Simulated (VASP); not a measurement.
## MnS: magnetic orders

Aim: compare collinear orders of MnS. The start is a computed cell from the Materials Project.

Calculated with VASP 6.6.1; r2SCAN, spin-polarised, from parallel moments; plane waves and PAW (Mn_pv, S), in the first sound run; inputs show where later runs differ.

### Step 1. The starting structure

Symmetry: R-3m, No. 166, trigonal system. Conventional cell: a = 3.660 Å, b = 3.660 Å, c = 8.913 Å, α = 90.00°, β = 90.00°, γ = 120.00°. Nearest to Mn lie 6 S at 2.58 Å. Nearest to S lie 6 Mn at 2.58 Å. Farther neighbours and most contacts between anions are not listed.

### Step 2. Magnetic order, start order fm, signs ++++

Each run starts from other signs of the moments at the same geometry and cutoff; gentle mixing helps it keep them. Any wave vector in a name is a fraction of the reciprocal vectors of the first cell as typed.

File INCAR:

```
SYSTEM = MnS
PREC = Accurate
ENCUT = 350
EDIFF = 1E-06
NELM = 150
ISMEAR = 0
SIGMA = 0.05
LREAL = .FALSE.
ALGO = Normal
METAGGA = R2SCAN
LASPH = .TRUE.
NBANDS = 52
ISPIN = 2
MAGMOM = 4 4 4 4 0 0 0 0
LMAXMIX = 4
LORBIT = 11
LWAVE = .FALSE.
LCHARG = .TRUE.
AMIX = 0.2
BMIX = 1E-04
AMIX_MAG = 0.8
BMIX_MAG = 1E-04
```

File POSCAR:

```
MnS
1.0
    3.6599920276      2.1130973824      5.9418405554
   -3.6599920276      2.1130973824      5.9418405554
    0.0000000000     -2.1130973823      2.9709202777
Mn S
4 4
Direct
    0.0000000000      0.0000000000      0.0000000000
    0.0000000000      0.5000000000      0.0000000000
    0.5000000000      0.0000000000      0.0000000000
    0.5000000000      0.5000000000      0.0000000000
    0.2500000000      0.2500000000      0.5000000000
    0.2500000000      0.7500000000      0.5000000000
    0.7500000000      0.2500000000      0.5000000000
    0.7500000000      0.7500000000      0.5000000000
```

File KPOINTS:

```
Automatic mesh
0
Gamma
3 3 6
0 0 0
```

The projector-augmented-wave data sets are Mn_pv and S (PBE family, release 64).

Run with:

```sh
$ mpirun -np 1 vasp_std
```

The program printed:

```text
[banner, memory and clock lines left out]
running    1 mpi-ranks, on    1 nodes
 distrk:  each k-point on    1 cores,    1 groups
 distr:  one band on    1 cores,    1 groups

 POSCAR found type information on POSCAR MnS
 POSCAR found :  2 types and       8 ions
|                                                                             |
|               ----> ADVICE to this user running VASP <----                  |
|                                                                             |
|     You enforced a specific xc type in the INCAR file but a different       |
|     [... a line on the potential file left out ...]
|     I HOPE YOU KNOW WHAT YOU ARE DOING!                                     |
|                                                                             |

 LDA part: xc-table for (None), standard interpolation
|                                                                             |
|           W    W    AA    RRRRR   N    N  II  N    N   GGGG   !!!           |
|           W    W   A  A   R    R  NN   N  II  NN   N  G    G  !!!           |
|           W    W  A    A  R    R  N N  N  II  N N  N  G       !!!           |
|           W WW W  AAAAAA  RRRRR   N  N N  II  N  N N  G  GGG   !            |
|           WW  WW  A    A  R   R   N   NN  II  N   NN  G    G                |
|           W    W  A    A  R    R  N    N  II  N    N   GGGG   !!!           |
|                                                                             |
|     Your reciprocal lattice and k-lattice belong to different lattice       |
|     classes:                                                                |
|                                                                             |
|        The reciprocal lattice is base-centered monoclinic,                  |
|        whereas your k-lattice is rhombohedral (trigonal).                   |
|                                                                             |
|     Results are often still useful ...                                      |
|                                                                             |

 POSCAR, INCAR and KPOINTS ok, starting setup
 FFT: planning ... GRIDC
 FFT: planning ... GRID_SOFT
 FFT: planning ... GRID
 WAVECAR not read
 entering main loop
       N       E                     dE             d eps       ncg     rms          rms(c)
DAV:   1     0.714066638928E+03    0.71407E+03   -0.34292E+04  4768   0.127E+03
DAV:   2    -0.415920620926E+02   -0.75566E+03   -0.71791E+03  4336   0.406E+02
DAV:   3    -0.113633028104E+03   -0.72041E+02   -0.69527E+02  4972   0.129E+02
DAV:   4    -0.116500422098E+03   -0.28674E+01   -0.28481E+01  4872   0.239E+01
DAV:   5    -0.116564239768E+03   -0.63818E-01   -0.63718E-01  4916   0.403E+00    0.246E+01
DAV:   6    -0.992629480349E+02    0.17301E+02   -0.27184E+01  4784   0.346E+01    0.252E+01
DAV:   7    -0.994705508044E+02   -0.20760E+00   -0.25244E+00  5028   0.742E+00    0.203E+01
DAV:   8    -0.994821740113E+02   -0.11623E-01   -0.44173E-01  4912   0.316E+00    0.139E+01
DAV:   9    -0.994851357773E+02   -0.29618E-02   -0.33201E-01  4608   0.270E+00    0.520E+00
DAV:  10    -0.995021667815E+02   -0.17031E-01   -0.66165E-02  4412   0.186E+00    0.126E+00
DAV:  11    -0.994959804642E+02    0.61863E-02   -0.11079E-02  4456   0.432E-01    0.494E-01
DAV:  12    -0.994949913900E+02    0.98907E-03   -0.49613E-03  4636   0.380E-01    0.216E-01
DAV:  13    -0.994954825406E+02   -0.49115E-03   -0.47243E-04  4428   0.960E-02    0.170E-01
DAV:  14    -0.994956062004E+02   -0.12366E-03   -0.79889E-05  4656   0.390E-02    0.109E-01
DAV:  15    -0.994958600981E+02   -0.25390E-03   -0.56354E-05  4576   0.361E-02    0.176E-02
DAV:  16    -0.994958413765E+02    0.18722E-04   -0.11545E-05  4084   0.252E-02    0.875E-03
DAV:  17    -0.994958429379E+02   -0.15613E-05   -0.23758E-06  3416   0.690E-03    0.312E-03
DAV:  18    -0.994958446055E+02   -0.16676E-05   -0.24802E-07  2172   0.254E-03    0.219E-03
DAV:  19    -0.994958425420E+02    0.20635E-05   -0.60382E-08  2164   0.144E-03    0.193E-03
DAV:  20    -0.994958425187E+02    0.23385E-07   -0.19565E-08  2152   0.713E-04
   1 F= -.99495843E+02 E0= -.99495037E+02  d E =-.161065E-02  mag=    19.6950
```

It took 6.6 min on 1 MPI rank of Intel Xeon 6975P-C (Granite Rapids), shared host; peak memory 0.33 GiB.

The logs omit lines about the potential files and the build; timing stands in the text.

OUTCAR, selected parts (step 2):

```text
ion  position               nearest neighbor table
   1  0.000  0.000  0.000-   8 2.58   5 2.58   6 2.58   7 2.58   6 2.58   7 2.58
   2  0.000  0.500  0.000-   7 2.58   6 2.58   8 2.58   5 2.58   5 2.58   8 2.58
   3  0.500  0.000  0.000-   6 2.58   7 2.58   8 2.58   5 2.58   5 2.58   8 2.58
   4  0.500  0.500  0.000-   5 2.58   8 2.58   7 2.58   6 2.58   7 2.58   6 2.58
   5  0.250  0.250  0.500-   1 2.58   4 2.58   3 2.58   2 2.58   3 2.58   2 2.58
   6  0.250  0.750  0.500-   2 2.58   3 2.58   4 2.58   1 2.58   1 2.58   4 2.58
   7  0.750  0.250  0.500-   3 2.58   2 2.58   4 2.58   1 2.58   1 2.58   4 2.58
   8  0.750  0.750  0.500-   4 2.58   1 2.58   2 2.58   3 2.58   2 2.58   3 2.58

  LATTYP: Found a base centered monoclinic cell.
 ALAT       =    10.3319096948
 B/A-ratio  =     0.7084831625
 C/A-ratio  =     0.3528638578
 COS(beta)  =    -0.0055216523

 Subroutine GETGRP returns: Found  4 space group operations
 (whereof  4 operations were pure point group operations)

The static configuration has the point symmetry C_2h.

 Found     20 irreducible k-points:

   k-points           NKPTS =     20   k-points in BZ     NKDIM =     20   number of bands    NBANDS=     52

   dimension x,y,z NGX =    48 NGY =   48 NGZ =   24
   dimension x,y,z NGXF=    96 NGYF=   96 NGZF=   48

   ENCUT  =  350.0 eV  25.72 Ry    5.07 a.u.  11.12 11.12  5.56*2*pi/ulx,y,z

   NELECT =      76.0000    total number of electrons

 k-points in reciprocal lattice and weights: Automatic mesh
   0.00000000  0.00000000  0.00000000       0.019
   0.33333333  0.00000000 -0.00000000       0.074
   0.33333333  0.33333333 -0.00000000       0.037
  -0.33333333  0.33333333  0.00000000       0.037
   0.00000000  0.00000000  0.16666667       0.037
   0.33333333 -0.00000000  0.16666667       0.074
  -0.33333333 -0.00000000  0.16666667       0.074
   0.33333333  0.33333333  0.16666667       0.037
  -0.33333333  0.33333333  0.16666667       0.074
[...]
0.33333333  0.33333333  0.50000000       0.037
  -0.33333333  0.33333333  0.50000000       0.037

 average (electrostatic) potential at core
       1 -73.5681       2 -73.5681       3 -73.5681       4 -73.5681       5 -87.7367
       6 -87.7367       7 -87.7367       8 -87.7367

 E-fermi :   6.9685

 spin component 1
 k-point     1 :       0.0000    0.0000    0.0000
  band No.  band energies     occupation
    ...
     40       3.8281      1.00000
     41       4.0614      1.00000
     42       4.8177      1.00000
     43       4.8177      1.00000
     44       4.8687      1.00000
     45       7.0444      0.01591
     46       7.0444      0.01591
     47       7.0484      0.01196
     48       7.0484      0.01196
     49       7.9532      0.00000
    ...

 k-point     2 :       0.3333    0.0000   -0.0000
  band No.  band energies     occupation
    ...
     44       5.5561      1.00000
     45       5.8931      1.00000
     46       6.1267      1.00000
     47       6.5611      1.00000
     48       6.5682      1.00000
     49       9.1640      0.00000
     50      10.5656      0.00000
     51      10.6465      0.00000
     52      10.9226      0.00000

 k-point     3 :       0.3333    0.3333   -0.0000
  band No.  band energies     occupation
    ...
     44       4.9539      1.00000
     45       5.1938      1.00000
     46       5.1938      1.00000
     47       6.8920      0.98479
     48       6.8920      0.98479
     49       9.2645      0.00000
     50      11.2459      0.00000
     51      11.2887      0.00000
     52      11.2887      0.00000

 k-point     4 :      -0.3333    0.3333    0.0000
  band No.  band energies     occupation
    ...
     44       5.2022      1.00000
     45       5.8288      1.00000
     46       5.9252      1.00000
     47       5.9252      1.00000
     48       6.6504      1.00000
     49      10.3183      0.00000
     50      11.3953      0.00000
     51      11.3953      0.00000
     52      11.8246      0.00000

 k-point     5 :       0.0000    0.0000    0.1667
  band No.  band energies     occupation
    ...
     44       5.5561      1.00000
     45       5.8931      1.00000
     46       5.8931      1.00000
     47       6.1267      1.00000
     48       6.1267      1.00000
     49       9.1437      0.00000
     50      10.5656      0.00000
     51      10.9226      0.00000
     52      10.9226      0.00000

 k-point     6 :       0.3333   -0.0000    0.1667
  band No.  band energies     occupation
    ...
     44       4.9539      1.00000
     45       5.1938      1.00000
     46       5.2023      1.00000
     47       6.8920      0.98479
     48       6.8928      0.98386
     49      10.0631      0.00000
     50      11.2459      0.00000
     51      11.2527      0.00000
     52      11.2887      0.00000

  Total        1.2574030      1.2574005      1.6893208      0.0000000      0.0000044      0.0000000
  in kB       14.6131274     14.6130980     19.6327348      0.0000000      0.0000506      0.0000000
  external PRESSURE =      16.2863201 kB  Pullay stress =       0.0000000 kB

  energy-cutoff  :      350.00
  volume of cell :      137.86
      direct lattice vectors                 reciprocal lattice vectors
     3.659992028  2.113097382  5.941840555     0.136612319  0.078873159  0.056099340
    -3.659992028  2.113097382  5.941840555    -0.136612319  0.078873159  0.056099340
     0.000000000 -2.113097382  2.970920278     0.000000000 -0.315492638  0.112198680

 POSITION                                       TOTAL-FORCE (eV/Angst)
 -----------------------------------------------------------------------------------
      0.00000      0.00000      0.00000        -0.000000     -0.000000     -0.000000
     -1.83000      1.05655      2.97092         0.000000     -0.000000      0.000000
      1.83000      1.05655      2.97092        -0.000000      0.000000     -0.000000
      0.00000      2.11310      5.94184        -0.000000     -0.000000      0.000000
      0.00000      0.00000      4.45638         0.000000      0.000000      0.000000
     -1.83000      1.05655      7.42730         0.000000      0.000000      0.000000
      1.83000      1.05655      7.42730         0.000000      0.000000      0.000000
      0.00000      2.11310     10.39822        -0.000000      0.000000      0.000000
 -----------------------------------------------------------------------------------
    total drift:                               -0.000000     -0.000000      0.000000

  FREE ENERGIE OF THE ION-ELECTRON SYSTEM (eV)
  ---------------------------------------------------
  free  energy   TOTEN  =       -99.4958425187 eV

  energy  without entropy=      -99.4942318729  energy(sigma->0) =      -99.49503720

 total charge
# of ion       s       p       d       tot
------------------------------------------
    1        0.224   6.169   4.906  11.300
    2        0.224   6.169   4.906  11.300
    3        0.224   6.169   4.906  11.300
    4        0.224   6.169   4.906  11.300
    5        1.311   2.482   0.000   3.792
    6        1.311   2.482   0.000   3.792
    7        1.311   2.482   0.000   3.792
    8        1.311   2.482   0.000   3.792
--------------------------------------------------
tot          6.140  34.601  19.626  60.367

 magnetization (x)
# of ion       s       p       d       tot
------------------------------------------
    1        0.051   0.039   4.366   4.456
    2        0.051   0.039   4.366   4.456
    3        0.051   0.039   4.366   4.456
    4        0.051   0.039   4.366   4.456
    5        0.030   0.103   0.000   0.133
    6        0.030   0.103   0.000   0.133
    7        0.030   0.103   0.000   0.133
    8        0.030   0.103   0.000   0.133
--------------------------------------------------
tot          0.322   0.568  17.465  18.356

[... 6 further parts left out ...]
```

The magnetic state follows from one typed start and may not be the lowest. The k-mesh is coarse for a metal. The PAW data sets were made with PBE, which is usual practice but a small mismatch for other functionals.

This step gave:

* electronic cycles: 20
* electrons: 76
* free energy (TOTEN): -99.4958 eV
* energy at zero smearing: -99.4950 eV
* Fermi energy: 6.968 eV
* moment of the cell, from the last line of the log: 19.70 μB
* metallic: yes

Spin moment in the PAW sphere by atom:

```csv
atom,spin moment in the PAW sphere (μB)
Mn1,4.46
Mn2,4.46
Mn3,4.46
Mn4,4.46
S5,0.13
S6,0.13
S7,0.13
S8,0.13
```

Spin density in the ab plane at fractional z = 0.000, with atoms of Mn within 0.2 Å of it.

Values in e/Å³, 11 rows by 16 columns, each cell a mean:
```
3.6 1.9 0.3 0.0 0.0 0.0 0.2 1.5 3.5 1.9 0.2 0.0 0.0 0.0 0.2 1.4
0.2 0.3 0.1 0.0 0.0 0.0 0.0 0.1 0.2 0.3 0.1 0.0 0.0 0.0 0.0 0.1
0.0 0.0 0.0 0.0 0.0 0.0 0.0 0.0 0.0 0.0 0.0 0.0 0.0 0.0 0.0 0.0
0.1 0.0 0.0 0.0 0.0 0.1 0.1 0.1 0.1 0.0 0.0 0.0 0.0 0.1 0.1 0.1
1.6 0.3 0.0 0.0 0.0 0.1 0.8 2.4 1.6 0.3 0.0 0.0 0.0 0.1 0.8 2.4
5.5 1.9 0.2 0.0 0.0 0.1 0.5 3.6 5.5 1.9 0.2 0.0 0.0 0.1 0.5 3.5
1.1 0.9 0.2 0.0 0.0 0.0 0.1 0.3 1.1 0.9 0.2 0.0 0.0 0.0 0.1 0.3
0.0 0.1 0.1 0.0 0.0 0.0 0.0 0.0 0.0 0.1 0.1 0.0 0.0 0.0 0.0 0.0
0.0 0.0 0.0 0.0 0.0 0.0 0.0 0.0 0.0 0.0 0.0 0.0 0.0 0.0 0.0 0.0
0.3 0.1 0.0 0.0 0.0 0.1 0.4 0.7 0.3 0.1 0.0 0.0 0.0 0.1 0.4 0.7
4.3 1.0 0.1 0.0 0.0 0.1 0.9 4.2 4.3 1.0 0.1 0.0 0.0 0.1 0.9 4.1
```
Columns run along a (7.3 Å), rows up along b (7.3 Å). Atoms in or near the plane, at fractional coordinates: Mn at (0.00, 0.00), Mn at (0.00, 0.50), Mn at (0.50, 0.00), Mn at (0.50, 0.50).

Valence density in the ab plane at fractional z = 0.000, with atoms of Mn within 0.2 Å of it. It is the smooth field of the valence electrons, not physical close to the nuclei.

Values in e/Å³, 11 rows by 16 columns, each cell a mean:
```
 9  5  1  0  0  0  0  4  9  5  1  0  0  0  0  4
 0  1  0  0  0  0  0  0  0  1  0  0  0  0  0  0
 0  0  0  0  0  0  0  0  0  0  0  0  0  0  0  0
 0  0  0  0  0  0  0  0  0  0  0  0  0  0  0  0
 4  1  0  0  0  0  2  6  4  1  0  0  0  0  2  6
14  5  0  0  0  0  1  9 14  5  0  0  0  0  1  9
 3  2  0  0  0  0  0  1  3  2  0  0  0  0  0  1
 0  0  0  0  0  0  0  0  0  0  0  0  0  0  0  0
 0  0  0  0  0  0  0  0  0  0  0  0  0  0  0  0
 1  0  0  0  0  0  1  2  1  0  0  0  0  0  1  2
11  3  0  0  0  0  2 11 11  2  0  0  0  0  2 11
```
Columns run along a (7.3 Å), rows up along b (7.3 Å). Atoms in or near the plane, at fractional coordinates: Mn at (0.00, 0.00), Mn at (0.00, 0.50), Mn at (0.50, 0.00), Mn at (0.50, 0.50).

The largest moment at the end is 4.46 μB, and the moments of the cell sum to 19.70 μB.

(Continued in part 2 of 3.)

[Lines on the potential files, build, host, timing and source positions are cut from VASP's logs without a mark.]

[Logs are printed without paths, hosts, clocks, repeated set-up lines and the standing remarks that a program may print on its own settings, such as how far it seeks lower states.]

[Hosts, paths, dates, database ids (printed as entryN), source tags and the programs' standing remarks are cut or masked in the printed files.]

[Runs that stopped without an error message from VASP are left out.]

[In band tables of VASP the shares of atoms and orbitals are scaled to a sum of 1 inside the atoms' spheres.]
